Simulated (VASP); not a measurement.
SmZn3I2: relaxation of cell and atoms with PBE

SmZn3I2:

```
Sm Zn I
1.0
     6.36751    0.00000    0.00000
    -3.18375    5.51442    0.00000
     0.00000    0.00000    5.22000
Sm Zn I
1 3 2
Direct
  0.00000 0.00000 0.50000
  0.00000 0.50000 0.00000
  0.50000 0.00000 0.00000
  0.50000 0.50000 0.00000
  0.33333 0.66667 0.72354
  0.66667 0.33333 0.27646
```

The cell was built from a structure type or drawn by symmetry, and may not be a known phase.

* Program: VASP 6.6.1
* Task: relaxation of cell and atoms
* Functional: PBE
* Potentials or basis: VASP PAW PBE potentials, release 64 (Sm_3, Zn, I), 4f in core
* Cutoff: 500 eV
* k mesh: 3 × 3 × 3
* Occupations: gaussian, width 0.2 eV
* Spin: no spin polarisation
* Dipole correction: no
* Mended: yes
* Further INCAR settings: ALGO = Normal; EDIFF = 1e-07; IBRION = 2; EDIFFG = -0.08; NSW = 36; ISIF = 3

```
Relaxed volume                        : 27.89 Å³/atom
Relaxed cell                          : a = 5.670 Å, b = 5.670 Å, c = 6.010 Å, α = 90.00°, β = 90.00°, γ = 120.00°
Space group after relaxing (to 0.1 Å) : P-3m1 (No. 164)
Pressure after relaxing               : 0.0 GPa
Largest force after relaxing          : 0.007 eV/Å
Band gap on the k mesh                : zero (an odd number of electrons rules out a gap without spin polarisation)
```

Forces in eV/Å, atoms in the order of the input:
```
Sm   0.000  0.000  0.000
Zn   0.000  0.000  0.000
Zn   0.000  0.000  0.000
Zn   0.000  0.000  0.000
I    0.000  0.000  0.007
I    0.000  0.000 -0.007
```

Stress tensor (GPa, compression positive):
```
-0.08  0.00  0.00
 0.00 -0.08  0.00
 0.00  0.00  0.27
```

Final structure:
```cif
data_structure
_symmetry_space_group_name_H-M 'P 1'
_symmetry_Int_Tables_number 1
_cell_length_a 5.6704
_cell_length_b 5.6704
_cell_length_c 6.0104
_cell_angle_alpha 90.000
_cell_angle_beta 90.000
_cell_angle_gamma 120.000
_cell_volume 167.37
loop_
_atom_site_label
_atom_site_type_symbol
_atom_site_fract_x
_atom_site_fract_y
_atom_site_fract_z
_atom_site_occupancy
Sm1 Sm 0.00000 0.00000 0.50000 1
Zn1 Zn 0.00000 0.50000 0.00000 1
Zn2 Zn 0.50000 0.00000 0.00000 1
Zn3 Zn 0.50000 0.50000 0.00000 1
I1 I 0.33333 0.66667 0.53042 1
I2 I 0.66667 0.33333 0.46958 1
```

Levels at points of the mesh, in eV from the Fermi level:
```csv
k point,band 26,band 27,band 28,band 29,band 30,band 31,band 32,band 33,band 34,band 35
"(0.00, 0.00, 0.00)",-3.03,-3.03,-2.81,-0.44,0.52,0.52,0.59,0.59,1.08,1.53
```

Wall time 7.5 min on 1 thread of Intel(R) Xeon(R) Platinum 8488C (Sapphire Rapids), on a shared host, peak memory 0.35 GiB.

Caveat: the k points lie up to 0.43 Å⁻¹ apart in the final cell, too coarse for converged energies and pressures of a metal; the electronic state changed during the relaxation; a cell axis changed by over 15 % at a fixed basis, so the end point is rough; spin-orbit coupling is left out, which moves the levels of the heavy elements; the 4f electrons are frozen in the core, so they carry no moment and show no levels; an odd number of electrons without spin polarisation forces a metal; a magnetic or distorted state may lie lower; the run has no spin polarisation. Spin polarisation is off, so any magnetic state and its effect on volume and gap are missing.
